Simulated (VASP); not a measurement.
# Be5ZnF12 (I-4) in VASP: relaxation of the atoms with PBE

Aim: the relaxation of the atoms of Be5ZnF12 with PBE.

Program: VASP 6.6.1. These are calculated values, not measurements. Logs are shortened: lines on timing, memory, paths and dates and some standing lists are left out, and cuts for length are marked.

**1. The cell of the first run**

Symmetry: I-4, No. 82, tetragonal system. The conventional cell has a = 8.530 Å, b = 8.530 Å, c = 8.530 Å, α = 90.00°, β = 90.00°, γ = 90.00°. Within 2.1 Å of Be (site symmetry -4) lie 4 F at 1.56 Å. Be (site symmetry 1) has 4 F at 1.56 Å within 2.1 Å. Within 2.1 Å of Zn (site symmetry -4) lie 4 F at 1.56 Å. F (site symmetry 1) has 1 Be at 1.56 Å and 1 Zn at 1.56 Å within 2.1 Å. Within 2.1 Å of F (site symmetry 1) lie 2 Be at 1.56 Å. F (site symmetry 1) has 2 Be at 1.56 Å within 2.1 Å.

**2. Relaxation of the atoms, PBE**

Contents of INCAR:

```
SYSTEM = Be5ZnF12
  ALGO = Normal
  EDIFF = 1E-6
  EDIFFG = -0.02
  ENCUT = 520
  GGA = PE
  IBRION = 2
  ISIF = 2
  ISMEAR = -1
  LASPH = .True.
  LCHARG = .False.
  LREAL = Auto
  LWAVE = .False.
  NELM = 100
  NSW = 80
  PREC = Accurate
  SIGMA = 0.02
```

Contents of KPOINTS:

```
k-points
0
Gamma
  4 4 4
  0 0 0
```

Contents of POSCAR:

```
Be5ZnF12
1.0
   -4.2648745000      4.2648745000      4.2648745000
    4.2648745000     -4.2648745000      4.2648745000
    4.2648745000      4.2648745000     -4.2648745000
Be Zn F
5 1 12
Direct
    0.5000000000      0.2500000000      0.7500000000
    0.7500000000      0.5000000000      0.2500000000
    0.2500000000      0.5000000000      0.7500000000
    0.2500000000      0.7500000000      0.5000000000
    0.7500000000      0.2500000000      0.5000000000
    0.5000000000      0.7500000000      0.2500000000
    0.6841412459      0.6841412459      0.2898092527
    0.3158587541      0.6056680069      0.0000000000
    0.3943319931      0.3943319931      0.7101907473
    0.6056680069      0.3158587541      0.0000000000
    0.2898092527      0.6841412459      0.6841412459
    0.0000000000      0.3158587541      0.6056680069
    0.7101907473      0.3943319931      0.3943319931
    0.0000000000      0.6056680069      0.3158587541
    0.3158587541      0.0000000000      0.6056680069
    0.6841412459      0.2898092527      0.6841412459
    0.6056680069      0.0000000000      0.3158587541
    0.3943319931      0.7101907473      0.3943319931
```

Potentials or basis: VASP PAW PBE potentials, release 64 (Be, Zn, F).

Command:

```
> cat potpaw_PBE.64/Be/POTCAR potpaw_PBE.64/Zn/POTCAR potpaw_PBE.64/F/POTCAR > POTCAR
> mpirun -np 1 vasp_std > vasp.out
```

OUTCAR:

```text
SYSTEM = Be5ZnF12
   EDIFF = 1E-6
   EDIFFG = -0.02
   ENCUT = 520
   GGA = PE
   IBRION = 2
   ISIF = 2
   ISMEAR = -1
   LASPH = .True.
   LREAL = Auto
   NELM = 100
   NSW = 80
   PREC = Accurate

 ion  position               nearest neighbor table
   1  0.500  0.250  0.750-   9 1.56  16 1.56  10 1.56  15 1.56
   2  0.750  0.500  0.250-  13 1.56   7 1.56  10 1.56  14 1.56
   3  0.250  0.500  0.750-   9 1.56  11 1.56   8 1.56  12 1.56
   4  0.250  0.750  0.500-  18 1.56  11 1.56  15 1.56  14 1.56
   5  0.750  0.250  0.500-  13 1.56  16 1.56  12 1.56  17 1.56
   6  0.500  0.750  0.250-  18 1.56   7 1.56   8 1.56  17 1.56
   7  0.684  0.684  0.290-   2 1.56   6 1.56
   8  0.316  0.606  0.000-   3 1.56   6 1.56
   9  0.394  0.394  0.710-   1 1.56   3 1.56
  10  0.606  0.316  0.000-   1 1.56   2 1.56
  11  0.290  0.684  0.684-   3 1.56   4 1.56
  12  0.000  0.316  0.606-   5 1.56   3 1.56
  13  0.710  0.394  0.394-   2 1.56   5 1.56
  14  0.000  0.606  0.316-   4 1.56   2 1.56
  15  0.316  0.000  0.606-   4 1.56   1 1.56
  16  0.684  0.290  0.684-   1 1.56   5 1.56
  17  0.606  0.000  0.316-   5 1.56   6 1.56
  18  0.394  0.710  0.394-   4 1.56   6 1.56

  LATTYP: Found a body centered cubic cell.
 ALAT       =     8.5297490000

  Lattice vectors:

 A1 = (  -4.2648745000,   4.2648745000,   4.2648745000)
 A2 = (   4.2648745000,  -4.2648745000,   4.2648745000)
 A3 = (   4.2648745000,   4.2648745000,  -4.2648745000)

Analysis of symmetry for initial positions (statically):
=====================================================================
 Subroutine PRICEL returns:
 Original cell was already a primitive cell.

 Routine SETGRP: Setting up the symmetry group for a
 body centered cubic supercell.

 Subroutine GETGRP returns: Found  4 space group operations
 (whereof  4 operations were pure point group operations)
 out of a pool of 48 trial point group operations.

The static configuration has the point symmetry S_4 .

Analysis of symmetry for dynamics (positions and initial velocities):
=====================================================================
 Subroutine PRICEL returns:
 Original cell was already a primitive cell.

 Routine SETGRP: Setting up the symmetry group for a
 body centered cubic supercell.

 Subroutine GETGRP returns: Found  4 space group operations
 (whereof  4 operations were pure point group operations)
 out of a pool of 48 trial point group operations.

The dynamic configuration has the point symmetry S_4 .

 Subroutine INISYM returns: Found  4 space group operations
 (whereof  4 operations are pure point group operations),
 and found     1 'primitive' translations

[... 122 lines left out ...]
   ISYM   =      2    0-nonsym 1-usesym 2-fastsym
   POTIM  = 0.5000    time-step for ionic-motion
   TEBEG  =    0.0;   TEEND  =   0.0 temperature during run
   PSTRESS=    0.0 pullay stress
   NELECT =     106.0000    total number of electrons
   NUPDOWN=      -1.0000    fix difference up-down
   EMIN   =  10.00;   EMAX   =-10.00  energy-range for DOS
   EFERMI =   0.00;   METHOD = LEGACY
   ISMEAR =    -1;   SIGMA  =   0.02  broadening in eV -4-tet -1-fermi 0-gaus
   EFERMI_NEDOS =   21; number of points for ismear=-14 and -15
   IALGO  =     38    algorithm
   IMIX   =      4    mixing-type and parameters
     AMIX     =   0.40;   BMIX     =  1.00
     AMIX_MAG =   1.60;   BMIX_MAG =  1.00
  volume/ion in A,a.u.               =      17.24       116.33
  Fermi-wavevector in a.u.,A,eV,Ry     =   1.144416  2.162632 17.819382  1.309688
  Thomas-Fermi vector in A             =   2.281108
   LORBIT       =      0    0 simple, 1 ext, 2 COOP (PROOUT), +10 PAW based schemes
   GGA     = PE    functional components
   LHFCALC =     F    Hartree Fock is set to
   AEXX    =    0.0000 exact exchange contribution
   IVDW    =     0    specifies the selected vdW correction
   LEPSILON=     F    determine dielectric tensor
   LRPA    =     F    only Hartree local field effects (RPA)
 conjugate gradient relaxation of ions
 non-spin polarized calculation
  energy-cutoff  :      520.00
  volume of cell :      310.30
 maximum number of plane-waves:      8440
 NGX is ok and might be reduce to    56
   NGX = 27   NGY = 27   NGZ = 27

--------------------------------------- Ionic step        1  -------------------------------------------

 number of electron     105.9999971 magnetization

 Free energy of the ion-electron system (eV)
  ---------------------------------------------------
  ext. energy  EPLUGINS =         0.00000000
  ---------------------------------------------------
  free energy    TOTEN  =       -90.14826494 eV

  energy without entropy =      -90.14826494  energy(sigma->0) =      -90.14826494

------------------------ aborting loop because EDIFF is reached ----------------------------------------

  FORCE on cell =-STRESS in cart. coord.  units (eV):
  Direction    XX          YY          ZZ          XY          YZ          ZX
  --------------------------------------------------------------------------------------
  -------------------------------------------------------------------------------------
  Total       27.4294188     28.0965650     28.0965650      0.0000000     -0.0000031      0.0000000
  in kB      141.6277738    145.0724854    145.0724854      0.0000000     -0.0000159      0.0000000
  external PRESSURE =     143.9242482 kB  Pullay stress =       0.0000000 kB
[... 137 lines left out ...]
  FREE ENERGIE OF THE ION-ELECTRON SYSTEM (eV)
  ---------------------------------------------------
  free  energy   TOTEN  =       -94.9544570644 eV

  energy  without entropy=      -94.9544570644  energy(sigma->0) =      -94.95445706

[... ionic steps 4 to 43 ...]

--------------------------------------- Ionic step       44  -------------------------------------------

 number of electron     105.9999977 magnetization

------------------------ aborting loop because EDIFF is reached ----------------------------------------
[... 99 lines left out ...]
--------------------------------------- Ionic step       46  -------------------------------------------

 number of electron     105.9999980 magnetization

 Free energy of the ion-electron system (eV)
  ---------------------------------------------------
  ext. energy  EPLUGINS =         0.00000000
  ---------------------------------------------------
  free energy    TOTEN  =       -97.04636468 eV

  energy without entropy =      -97.04636468  energy(sigma->0) =      -97.04636468

 E-fermi :  -4.6057     XC(G=0):  -6.6300

 val. band max:       -5.1381729299   @ k =   0.0000   0.0000   0.0000
 cond. band min:       1.4789922500   @ k =   0.0000   0.0000   0.0000
 fundamental gap:      6.6171651799
 Fermi energy:        -4.6056929317

 k-point     1 :       0.0000    0.0000    0.0000
  band No.  band energies     occupation
      1     -26.2264      2.00000
      2     -25.8530      2.00000
      3     -25.8530      2.00000
      4     -25.7911      2.00000
      5     -25.6306      2.00000
      6     -25.5054      2.00000
[... 958 lines left out ...]
  FREE ENERGIE OF THE ION-ELECTRON SYSTEM (eV)
  ---------------------------------------------------
  free  energy   TOTEN  =       -97.0463646834 eV

  energy  without entropy=      -97.0463646834  energy(sigma->0) =      -97.04636468

 reached required accuracy - stopping structural energy minimisation
```

OSZICAR:

```text
N       E                     dE             d eps       ncg     rms          rms(c)
DAV:   1     0.109733240331E+04    0.10973E+04   -0.54951E+04  1772   0.160E+03
DAV:   2     0.253997972882E+02   -0.10719E+04   -0.10364E+04  2092   0.421E+02
DAV:   3    -0.951227954628E+02   -0.12052E+03   -0.12014E+03  1927   0.168E+02
[... 519 lines left out ...]
DAV:   2    -0.970463796837E+02   -0.31818E-03   -0.32653E-03  1820   0.298E-01    0.311E-02
DAV:   3    -0.970463720671E+02    0.76166E-05   -0.23429E-05  2272   0.347E-02    0.246E-02
DAV:   4    -0.970463634395E+02    0.86276E-05   -0.31575E-05  2616   0.112E-01    0.622E-03
DAV:   5    -0.970463646094E+02   -0.11699E-05   -0.17310E-05  2333   0.309E-02    0.572E-03
DAV:   6    -0.970463646834E+02   -0.74022E-07   -0.29906E-07  1043   0.286E-03
  46 F= -.97046365E+02 E0= -.97046365E+02  d E =-.431415E-03
```

It took 1.9 h on 1 thread of Intel Xeon 6975P-C (Granite Rapids), shared host; peak memory 0.55 GiB.

What came out:

```yaml
Free_energy: -97.0464 eV
Pressure_after_relaxing: 0.3 GPa
Largest_force_after_relaxing: 0.014 eV/Å
Band_gap_on_the_k_mesh: 6.62 eV
```

Forces on the atoms (eV/Å):
```
Be   0.000  0.000  0.000
Be   0.010  0.008  0.005
Be   0.010 -0.008 -0.005
Be  -0.010  0.005 -0.008
Be  -0.010 -0.005  0.008
Zn   0.000  0.000  0.000
F    0.002  0.003 -0.009
F    0.002 -0.003  0.009
F   -0.011 -0.004 -0.001
F   -0.011  0.004  0.001
F   -0.008  0.001  0.001
F    0.008  0.001 -0.001
F   -0.008 -0.001 -0.001
F    0.008 -0.001  0.001
F    0.011  0.001 -0.004
F    0.011 -0.001  0.004
F   -0.002  0.009  0.003
F   -0.002 -0.009 -0.003
```

Final structure:
```
Be Zn F
1.0
    -4.26487    4.26487    4.26487
     4.26487   -4.26487    4.26487
     4.26487    4.26487   -4.26487
Be Zn F
5 1 12
Cartesian
  2.1324 4.2649 0.0000
  -0.0617 2.2047 4.5823
  4.2031 2.0602 -0.3175
  4.3266 0.3175 2.0602
  0.0617 3.9474 2.2047
  2.1324 0.0000 4.2649
  1.0579 1.3102 5.1844
  5.3228 2.9547 -0.9195
  3.0007 2.9689 0.0900
  -1.2642 1.2960 4.1749
  4.7623 1.3533 0.9760
  -0.4974 5.2409 2.9116
  0.4974 2.9116 3.2889
  3.7674 -0.9760 1.3533
  5.5291 -0.0900 2.9689
  1.2642 4.3549 1.2960
  -1.0579 3.3454 1.3102
  3.2070 0.9195 2.9547
```
